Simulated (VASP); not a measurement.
# LaN (P6_3mc) in VASP: a series of runs, part 2 of 2

VASP 6.6.1. Earlier steps stand in the parts before.

### Step 3. EvGW0 quasiparticle levels, LDA

The input, POSCAR:

```
LaN
1.0
    4.1362225310      0.0000000000      0.0000000000
   -2.0681112655      3.5820737876      0.0000000000
    0.0000000000      0.0000000000      5.9225931000
La N
2 2
Direct
    0.6666666667      0.3333333333      0.4975476600
    0.3333333333      0.6666666667      0.9975476600
    0.6666666667      0.3333333333      0.9124523400
    0.3333333333      0.6666666667      0.4124523400
```

The input, INCAR.step1:

```
SYSTEM = LaN
PREC = Accurate
ENCUT = 500
EDIFF = 1E-8
ISMEAR = 0
SIGMA = 0.01
LREAL = .FALSE.
LASPH = .TRUE.
NELM = 100
ALGO = Fast
LWAVE = .TRUE.
LCHARG = .FALSE.
KPAR = 4
```

The input, INCAR.step2:

```
SYSTEM = LaN
PREC = Accurate
ENCUT = 500
EDIFF = 1E-8
ISMEAR = 0
SIGMA = 0.01
LREAL = .FALSE.
LASPH = .TRUE.
NELM = 1
ALGO = Exact
LWAVE = .TRUE.
LCHARG = .FALSE.
NBANDS = 382
LOPTICS = .TRUE.
ISTART = 1
KPAR = 4
```

The input, INCAR.step3:

```
SYSTEM = LaN
PREC = Accurate
ENCUT = 500
EDIFF = 1E-8
ISMEAR = 0
SIGMA = 0.01
LREAL = .FALSE.
LASPH = .TRUE.
ALGO = EVGW0
LWAVE = .FALSE.
LCHARG = .FALSE.
NELMGW = 4
NBANDS = 382
ENCUTGW = 150
NOMEGA = 50
PRECFOCK = Fast
ISTART = 1
NBANDSGW = 24
KPAR = 4
```

The input, KPOINTS:

```
Automatic mesh
0
G
  4 4 2
  0 0 0
```

Potentials or basis: VASP PAW LDA potentials, release 64 (La_GW, N_GW).

Started as:

```bash
$ cat potpaw_LDA.64/La_GW/POTCAR potpaw_LDA.64/N_GW/POTCAR > POTCAR
$ cp INCAR.step1 INCAR
$ mpirun -np 4 vasp_std > vasp.out
$ cp INCAR.step2 INCAR
$ mpirun -np 4 vasp_std > vasp.out
$ cp INCAR.step3 INCAR
$ mpirun -np 4 vasp_std > vasp.out
```

OUTCAR:

```text
SYSTEM = LaN
   PREC = Accurate
   ENCUT = 500
   EDIFF = 1E-8
   ISMEAR = 0
   LREAL = .FALSE.
   LASPH = .TRUE.
   NELMGW = 4
   ENCUTGW = 150
   PRECFOCK = Fast
   ISTART = 1

 ion  position               nearest neighbor table
   1  0.667  0.333  0.498-   4 2.44   4 2.44   4 2.44   3 2.46
   2  0.333  0.667  0.998-   3 2.44   3 2.44   3 2.44   4 2.46
   3  0.667  0.333  0.912-   2 2.44   2 2.44   2 2.44   1 2.46
   4  0.333  0.667  0.412-   1 2.44   1 2.44   1 2.44   2 2.46

  LATTYP: Found a hexagonal cell.
 ALAT       =     4.1362225310
 C/A-ratio  =     1.4318845409

  Lattice vectors:

 A1 = (   4.1362225310,   0.0000000000,   0.0000000000)
 A2 = (  -2.0681112655,   3.5820737876,   0.0000000000)
 A3 = (   0.0000000000,   0.0000000000,   5.9225931000)

Analysis of symmetry for initial positions (statically):
=====================================================================
 Subroutine PRICEL returns:
 Original cell was already a primitive cell.

 Routine SETGRP: Setting up the symmetry group for a
 hexagonal supercell.

 Subroutine GETGRP returns: Found 12 space group operations
[... 123 lines left out ...]
   IALGO  =     38    algorithm
   IMIX   =      4    mixing-type and parameters
     AMIX     =   0.40;   BMIX     =  1.00
     AMIX_MAG =   1.60;   BMIX_MAG =  1.00
  volume/ion in A,a.u.               =      21.94       148.04
  Fermi-wavevector in a.u.,A,eV,Ry     =   1.169611  2.210244 18.612627  1.367990
  Thomas-Fermi vector in A             =   2.306081
   LORBIT       =      0    0 simple, 1 ext, 2 COOP (PROOUT), +10 PAW based schemes
   GGA     = CA    functional components
   LHFCALC =     T    Hartree Fock is set to
   PRECFOCK=fast      Normal, Fast or Accurate (Low or Medium for compatibility)
   ENCUT4O =  -1.0   cutoff for four orbital integrals eV
   NKREDX  =     1    reduce k-point grid by
   NKREDY  =     1    reduce k-point grid by
   NKREDZ  =     1    reduce k-point grid by
   AEXX    =    1.0000 exact exchange contribution
   HFSCREEN=    0.0000 screening length (either q_TF or 0.3 A-1)
   HFSCREENC=   0.0000 screening length for correlation (either q_TF or 0.3 A-1)
   ENCUTFOCK=  -1.0 apply spherical cutoff to Coloumb kernel
   IVDW    =     0    specifies the selected vdW correction
   LEPSILON=     F    determine dielectric tensor
   LRPA    =     F    only Hartree local field effects (RPA)
   LRPAFORCE           =     F    calculate RPA forces
   ENCUTGW             = 150.0    cutoff for response function in eV
   ENCUTGWSOFT         = 120.0    soft cutoff for Coulomb kernel in GW response function in eV
   ENCUTLF             =  -1.0    cutoff for local field effects
   NELMGW              =     4    number of iterations in solving QP/BSE equation
   NELMHF              =     1    number of iterations in the inner HF iteration
   NKREDLFX            =     1    NKREDLFY  =   1   NKREDLFZ  =   1
 non-spin polarized calculation
 Gauss-broadening in eV      SIGMA  =   0.01
  energy-cutoff  :      500.00
  volume of cell :       87.75
 maximum number of plane-waves:      2250
  NGX = 18; NGY = 18; NGZ = 28
   NGX = 15   NGY = 15   NGZ = 21
 maximum number of plane-waves:       376
 NGX is ok and might be reduce to    18

 QP shifts <psi_nk| G(iteration)W_0 |psi_nk>: iteration 1
 for sc-GW calculations column KS-energies equals QP-energies in previous step
 and V_xc(KS)=  KS-energies - (<T + V_ion + V_H > + <T+V_H+V_ion>^1  + <V_x>^1)

 k-point   1 :       0.0000    0.0000    0.0000
  band No.  KS-energies  QP-energies   sigma(KS)   V_xc(KS)     V^pw_x(r,r')   Z            occupation Imag(sigma)

      1     -24.3229     -24.7453     -16.9815     -16.2749     -26.2448       0.5978       2.0000       1.4925
      2     -24.1121     -24.5379     -17.1210     -16.4133     -26.2628       0.6018       2.0000       1.4186
      3      -9.2512      -9.9349     -15.7124     -14.6976     -21.4453       0.6737       2.0000       0.8625
      4      -8.0184      -8.8107     -16.3192     -15.2022     -20.8708       0.7093       2.0000       0.6278
      5      -8.0184      -8.8107     -16.3192     -15.2022     -20.8708       0.7093       2.0000       0.6278
      6      -7.7322      -8.5263     -16.4757     -15.3613     -20.8881       0.7126       2.0000       0.5585
[... 890 lines left out ...]
     23      14.2607      14.2780     -11.9363      26.2240      -2.7389       0.6397       0.0000      -1.0421
     24      14.2607      14.2780     -11.9363      26.2240      -2.7389       0.6397       0.0000      -1.0421
```

OUTCAR.step1:

```text
SYSTEM = LaN
   PREC = Accurate
   ENCUT = 500
   EDIFF = 1E-8
   ISMEAR = 0
   LREAL = .FALSE.
   LASPH = .TRUE.
   NELM = 100
[... 395 lines left out ...]
     -0.00000      2.38805      5.90807         0.000000      0.000000      0.038997
      2.06811      1.19402      5.40408         0.000000     -0.000000     -0.038997
     -0.00000      2.38805      2.44279        -0.000000      0.000000     -0.038997
 -----------------------------------------------------------------------------------
    total drift:                               -0.000000      0.000000     -0.001052

  FREE ENERGIE OF THE ION-ELECTRON SYSTEM (eV)
  ---------------------------------------------------
  free  energy   TOTEN  =       -34.2121613558 eV

  energy  without entropy=      -34.2121613558  energy(sigma->0) =      -34.21216136
```

Wall time 9.1 min (4 MPI ranks of Intel Xeon 6975P-C (Granite Rapids), shared host); peak memory 1.2 GiB.

Results:

```yaml
Band_gap_on_the_k_mesh_mean-field_level: 1.11 eV, indirect (least direct gap 1.45 eV)
Quasiparticle_gap: 2.42 eV
Least_direct_quasiparticle_gap: 2.89 eV
```

Quasiparticle gap after each update of the energies (eV): 2.14, 2.37, 2.42, 2.42

Caveat: the k mesh is coarse (spacing up to 0.53 Å⁻¹), so the values aren't converged; bands, screening cutoff and mesh are small and nothing is extrapolated, so the quasiparticle values aren't converged; spin-orbit coupling is left out, which moves the levels of the heavy elements.
